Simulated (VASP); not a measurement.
# KMgH3 (Pm-3m) in VASP: single point with r2SCAN

Aim: the single point of KMgH3 with r2SCAN.

Program: VASP 6.6.1. These are calculated values, not measurements. Logs are shortened: lines on timing, memory, paths and dates and some standing lists are left out, and cuts for length are marked.

## 1. The cell of the first run

It takes space group Pm-3m (No. 221, cubic). Conventional cell: a = 4.016 Å, b = 4.016 Å, c = 4.016 Å, α = 90.00°, β = 90.00°, γ = 90.00°. H (site symmetry 4/mmm) has 2 Mg at 2.01 Å within 2.7 Å. Mg (site symmetry m-3m) has 6 H at 2.01 Å within 2.7 Å. Within 3.7 Å of K (site symmetry m-3m) lie 12 H at 2.84 Å and 8 Mg at 3.48 Å.

## 2. Single point, r2SCAN

The input, POSCAR:

```
KMgH3
1.0
    4.0155721700      0.0000000000      0.0000000000
    0.0000000000      4.0155721700      0.0000000000
    0.0000000000      0.0000000000      4.0155721700
H Mg K
3 1 1
Direct
    0.0000000000      0.5000000000      0.5000000000
    0.5000000000      0.0000000000      0.5000000000
    0.5000000000      0.5000000000      0.0000000000
    0.5000000000      0.5000000000      0.5000000000
    0.0000000000      0.0000000000      0.0000000000
```

The input, INCAR.step1:

```
ALGO = Normal
EDIFF = 1E-4
ENCUT = 520
GGA = PE
ISMEAR = -1
LASPH = T
LCHARG = F
LREAL = F
LWAVE = T
NBANDS = 15
NELM = 80
PREC = Accurate
SIGMA = 0.1
```

The input, INCAR.step2:

```
ALGO = Normal
EDIFF = 1E-6
ENCUT = 520
ISIF = 2
ISMEAR = -1
ISTART = 1
LASPH = T
LCHARG = T
LELF = T
LMIXTAU = T
LREAL = F
LVHAR = T
LWAVE = F
METAGGA = R2SCAN
NBANDS = 15
NELM = 80
PREC = Accurate
SIGMA = 0.1
```

The input, KPOINTS:

```
k-points
0
Gamma
  6 6 6
```

Potentials or basis: VASP PAW PBE potentials, release 64 (H, Mg, K_sv).

On the command line:

```bash
$ cat potpaw_PBE.64/H/POTCAR potpaw_PBE.64/Mg/POTCAR potpaw_PBE.64/K_sv/POTCAR > POTCAR
$ cp INCAR.step1 INCAR
$ mpirun -np 1 vasp_std > vasp.out
$ cp INCAR.step2 INCAR
$ mpirun -np 1 vasp_std > vasp.out
```

OUTCAR:

```text
EDIFF = 1E-6
   ENCUT = 520
   ISIF = 2
   ISMEAR = -1
   ISTART = 1
   LASPH = T
   LREAL = F
   METAGGA = R2SCAN
   NELM = 80
   PREC = Accurate

 ion  position               nearest neighbor table
   1  0.000  0.500  0.500-   4 2.01   4 2.01
   2  0.500  0.000  0.500-   4 2.01   4 2.01
   3  0.500  0.500  0.000-   4 2.01   4 2.01
   4  0.500  0.500  0.500-   1 2.01   2 2.01   3 2.01   3 2.01   2 2.01   1 2.01   5 3.48   5 3.48
                             5 3.48   5 3.48   5 3.48   5 3.48   5 3.48   5 3.48
   5  0.000  0.000  0.000-   4 3.48   4 3.48   4 3.48   4 3.48   4 3.48   4 3.48   4 3.48   4 3.48

  LATTYP: Found a simple cubic cell.
 ALAT       =     4.0155721700

  Lattice vectors:

 A1 = (   4.0155721700,   0.0000000000,   0.0000000000)
 A2 = (   0.0000000000,   4.0155721700,   0.0000000000)
 A3 = (   0.0000000000,   0.0000000000,   4.0155721700)

Analysis of symmetry for initial positions (statically):
=====================================================================
 Subroutine PRICEL returns:
 Original cell was already a primitive cell.

 Routine SETGRP: Setting up the symmetry group for a
 simple cubic supercell.

 Subroutine GETGRP returns: Found 48 space group operations
 (whereof 48 operations were pure point group operations)
 out of a pool of 48 trial point group operations.

The static configuration has the point symmetry O_h .

Analysis of symmetry for dynamics (positions and initial velocities):
=====================================================================
 Subroutine PRICEL returns:
 Original cell was already a primitive cell.

 Routine SETGRP: Setting up the symmetry group for a
 simple cubic supercell.

 Subroutine GETGRP returns: Found 48 space group operations
 (whereof 48 operations were pure point group operations)
 out of a pool of 48 trial point group operations.

The dynamic configuration has the point symmetry O_h .

 Subroutine INISYM returns: Found 48 space group operations
 (whereof 48 operations are pure point group operations),
 and found     1 'primitive' translations

----------------------------------------------------------------------------------------

                                     Primitive cell

  volume of cell :      64.7504

  direct lattice vectors                    reciprocal lattice vectors
     4.015572170  0.000000000  0.000000000     0.249030514  0.000000000  0.000000000
     0.000000000  4.015572170  0.000000000     0.000000000  0.249030514  0.000000000
     0.000000000  0.000000000  4.015572170     0.000000000  0.000000000  0.249030514

  length of vectors
     4.015572170  4.015572170  4.015572170     0.249030514  0.249030514  0.249030514

  position of ions in fractional coordinates (direct lattice)
     0.000000000  0.500000000  0.500000000
     0.500000000  0.000000000  0.500000000
     0.500000000  0.500000000  0.000000000
     0.500000000  0.500000000  0.500000000
     0.000000000  0.000000000  0.000000000

  ion indices of the primitive-cell ions
   primitive index   ion index
                 1           1
                 2           2
                 3           3
                 4           4
                 5           5

----------------------------------------------------------------------------------------

 KPOINTS: k-points

Automatic generation of k-mesh.
 Grid dimensions read from file:
 generate k-points for:    6    6    6

 Generating k-lattice:

  Cartesian coordinates                     Fractional coordinates (reciprocal lattice)
     0.041505086  0.000000000  0.000000000     0.166666667  0.000000000  0.000000000
     0.000000000  0.041505086  0.000000000     0.000000000  0.166666667  0.000000000
     0.000000000  0.000000000  0.041505086     0.000000000  0.000000000  0.166666667

  Length of vectors
     0.041505086  0.041505086  0.041505086

  Shift w.r.t. Gamma in fractional coordinates (k-lattice)
     0.000000000  0.000000000  0.000000000

 Subroutine IBZKPT returns following result:
 ===========================================

 Found     20 irreducible k-points:

 Following reciprocal coordinates:
            Coordinates               Weight
  0.000000  0.000000  0.000000      1.000000
  0.166667  0.000000  0.000000      6.000000
  0.333333  0.000000  0.000000      6.000000
  0.500000  0.000000  0.000000      3.000000
  0.166667  0.166667  0.000000     12.000000
  0.333333  0.166667  0.000000     24.000000
[... 12 lines left out ...]
  0.500000  0.500000  0.333333      6.000000
  0.500000  0.500000  0.500000      1.000000
   k-points           NKPTS =     20   k-points in BZ     NKDIM =     20   number of bands    NBANDS=     15
   number of dos      NEDOS =    301   number of ions     NIONS =      5
   total plane-waves  NPLWV =  27000
   dimension x,y,z NGX =    30 NGY =   30 NGZ =   30
   dimension x,y,z NGXF=    60 NGYF=   60 NGZF=   60
   ions per type =               3   1   1
   NGX,Y,Z   is equivalent  to a cutoff of  12.42, 12.42, 12.42 a.u.
   NGXF,Y,Z  is equivalent  to a cutoff of  24.84, 24.84, 24.84 a.u.
 SYSTEM =  unknown system
   PREC   = accura    normal or accurate (medium, high low for compatibility)
   ISTART =      1    job   : 0-new  1-cont  2-samecut
   ICHARG =      0    charge: 1-file 2-atom 10-const
   ISPIN  =      1    spin polarized calculation?
   LNONCOLLINEAR =      F non collinear calculations
   LSORBIT =      F    spin-orbit coupling
   LASPH  =      T    aspherical Exc in radial PAW
   ENCUT  =  520.0 eV  38.22 Ry    6.18 a.u.   7.47  7.47  7.47*2*pi/ulx,y,z
   NELM   =     80;   NELMIN=  2; NELMDL=  0     # of ELM steps
   EDIFF  = 0.1E-05   stopping-criterion for ELM
   LREAL  =      F    real-space projection
   EDIFFG = 0.1E-04   stopping-criterion for IOM
   NSW    =      0    number of steps for IOM
   IBRION =     -1    ionic relax: 0-MD 1-quasi-New 2-CG
   NFREE  =      0    steps in history (QN), initial steepest desc. (CG)
   ISIF   =      2    stress and relaxation
   ISYM   =      2    0-nonsym 1-usesym 2-fastsym
   POTIM  = 0.5000    time-step for ionic-motion
   TEBEG  =    0.0;   TEEND  =   0.0 temperature during run
   PSTRESS=    0.0 pullay stress
   NELECT =      14.0000    total number of electrons
   NUPDOWN=      -1.0000    fix difference up-down
   EMIN   =  10.00;   EMAX   =-10.00  energy-range for DOS
   EFERMI =   0.00;   METHOD = LEGACY
   ISMEAR =    -1;   SIGMA  =   0.10  broadening in eV -4-tet -1-fermi 0-gaus
   EFERMI_NEDOS =   21; number of points for ismear=-14 and -15
   IALGO  =     38    algorithm
   IMIX   =      4    mixing-type and parameters
     AMIX     =   0.40;   BMIX     =  1.00
     AMIX_MAG =   1.60;   BMIX_MAG =  1.00
  volume/ion in A,a.u.               =      12.95        87.39
  Fermi-wavevector in a.u.,A,eV,Ry     =   0.982585  1.856816 13.136058  0.965473
  Thomas-Fermi vector in A             =   2.113679
   LORBIT       =      0    0 simple, 1 ext, 2 COOP (PROOUT), +10 PAW based schemes
   METAGGA = R2SCAN    functional components
   LHFCALC =     F    Hartree Fock is set to
   AEXX    =    0.0000 exact exchange contribution
   IVDW    =     0    specifies the selected vdW correction
   LEPSILON=     F    determine dielectric tensor
   LRPA    =     F    only Hartree local field effects (RPA)
 non-spin polarized calculation
  energy-cutoff  :      520.00
  volume of cell :       64.75
 maximum number of plane-waves:      1775
 NGX is ok and might be reduce to    30
   NGX = 15   NGY = 15   NGZ = 15

 number of electron      13.9999996 magnetization

 Free energy of the ion-electron system (eV)
  ---------------------------------------------------
  ext. energy  EPLUGINS =         0.00000000
  ---------------------------------------------------
  free energy    TOTEN  =       -22.32380436 eV

  energy without entropy =      -22.32380435  energy(sigma->0) =      -22.32380436

 E-fermi :   1.1036     XC(G=0):  -8.7305

 val. band max:       -0.5310513828   @ k =   0.5000   0.0000   0.0000
 cond. band min:       2.5715287676   @ k =   0.5000   0.5000   0.5000
 fundamental gap:      3.1025801504
 Fermi energy:         1.1035887633

 k-point     1 :       0.0000    0.0000    0.0000
  band No.  band energies     occupation
      1     -30.6397      2.00000
      2     -13.3284      2.00000
      3     -13.3284      2.00000
      4     -13.3284      2.00000
      5      -6.0120      2.00000
      6      -0.9635      2.00000
      7      -0.9635      2.00000
      8       5.9760      0.00000
      9       5.9760      0.00000
     10       5.9760      0.00000
     11       8.3385      0.00000
     12       8.3385      0.00000
     13       9.3908      0.00000
     14       9.3908      0.00000
     15       9.3908      0.00000

 k-point     2 :       0.1667    0.0000    0.0000
  band No.  band energies     occupation
      1     -30.6367      2.00000
      2     -13.3910      2.00000
      3     -13.3234      2.00000
      4     -13.3234      2.00000
      5      -5.7461      2.00000
      6      -1.3844      2.00000
      7      -0.8658      2.00000
      8       5.8726      0.00000
      9       5.8726      0.00000
     10       6.1609      0.00000
     11       7.6067      0.00000
     12       8.6223      0.00000
     13       9.3709      0.00000
     14       9.3709      0.00000
     15       9.4976      0.00000
[... 293 lines left out ...]
      3     -13.4727      2.00000
      4     -13.4184      2.00000
      5      -2.8330      2.00000
      6      -2.5679      2.00000
      7      -2.5679      2.00000
      8       3.2389      0.00000
      9       5.1483      0.00000
     10       6.0467      0.00000
     11       6.0467      0.00000
     12      10.4466      0.00000
     13      10.4661      0.00000
     14      10.4661      0.00000
     15      10.9672      0.00000

 k-point    20 :       0.5000    0.5000    0.5000
  band No.  band energies     occupation
      1     -30.6060      2.00000
      2     -13.4604      2.00000
      3     -13.4604      2.00000
      4     -13.4604      2.00000
      5      -2.6071      2.00000
      6      -2.6071      2.00000
      7      -2.6071      2.00000
      8       2.5715      0.00000
      9       5.8277      0.00000
     10       5.8277      0.00000
     11       5.8277      0.00000
     12      10.5655      0.00000
     13      10.5655      0.00000
     14      10.5655      0.00000
     15      10.9684      0.00000

------------------------ aborting loop because EDIFF is reached ----------------------------------------

  FORCE on cell =-STRESS in cart. coord.  units (eV):
  Direction    XX          YY          ZZ          XY          YZ          ZX
  --------------------------------------------------------------------------------------
  -------------------------------------------------------------------------------------
  Total       -0.3362157     -0.3362157     -0.3362157      0.0000000      0.0000000      0.0000000
  in kB       -8.3192891     -8.3192891     -8.3192891      0.0000000      0.0000000      0.0000000
  external PRESSURE =      -8.3192891 kB  Pullay stress =       0.0000000 kB

 VOLUME and BASIS-vectors are now :
 -----------------------------------------------------------------------------
  energy-cutoff  :      520.00
  volume of cell :       64.75
      direct lattice vectors                 reciprocal lattice vectors
     4.015572170  0.000000000  0.000000000     0.249030514  0.000000000  0.000000000
     0.000000000  4.015572170  0.000000000     0.000000000  0.249030514  0.000000000
     0.000000000  0.000000000  4.015572170     0.000000000  0.000000000  0.249030514

 POSITION                                       TOTAL-FORCE (eV/Angst)
 -----------------------------------------------------------------------------------
      0.00000      2.00779      2.00779         0.000000      0.000000      0.000000
      2.00779      0.00000      2.00779         0.000000      0.000000      0.000000
      2.00779      2.00779      0.00000         0.000000      0.000000      0.000000
      2.00779      2.00779      2.00779         0.000000      0.000000      0.000000
      0.00000      0.00000      0.00000         0.000000      0.000000      0.000000
 -----------------------------------------------------------------------------------
    total drift:                               -0.000000     -0.000000     -0.000000

  FREE ENERGIE OF THE ION-ELECTRON SYSTEM (eV)
  ---------------------------------------------------
  free  energy   TOTEN  =       -22.3238043626 eV

  energy  without entropy=      -22.3238043491  energy(sigma->0) =      -22.32380436
```

Run time: 95 s. Hardware: 1 thread of AMD EPYC 7R13 (Zen 3), shared host; peak memory 0.15 GiB.

Results:

```yaml
Free_energy: -22.3238 eV
Pressure: -0.8 GPa
Band_gap_on_the_k_mesh: 3.10 eV, indirect (least direct gap 5.18 eV)
```

Levels at points of the mesh, in eV from the valence-band top:
```tsv
k point	band 4	band 5	band 6	band 7	band 8	band 9	band 10	band 11
(0.00, 0.00, 0.00)	-12.80	-5.48	-0.43	-0.43	6.51	6.51	6.51	8.87
(0.50, 0.00, 0.00)	-12.78	-3.81	-2.71	0.00	6.07	6.07	6.54	8.37
(0.50, 0.50, 0.00)	-12.76	-2.83	-1.92	-1.92	4.28	6.96	7.64	7.64
(0.50, 0.50, 0.50)	-12.93	-2.08	-2.08	-2.08	3.10	6.36	6.36	6.36
```

Caveat: the PAW data sets were made with another functional, which shifts forces and pressure a little.
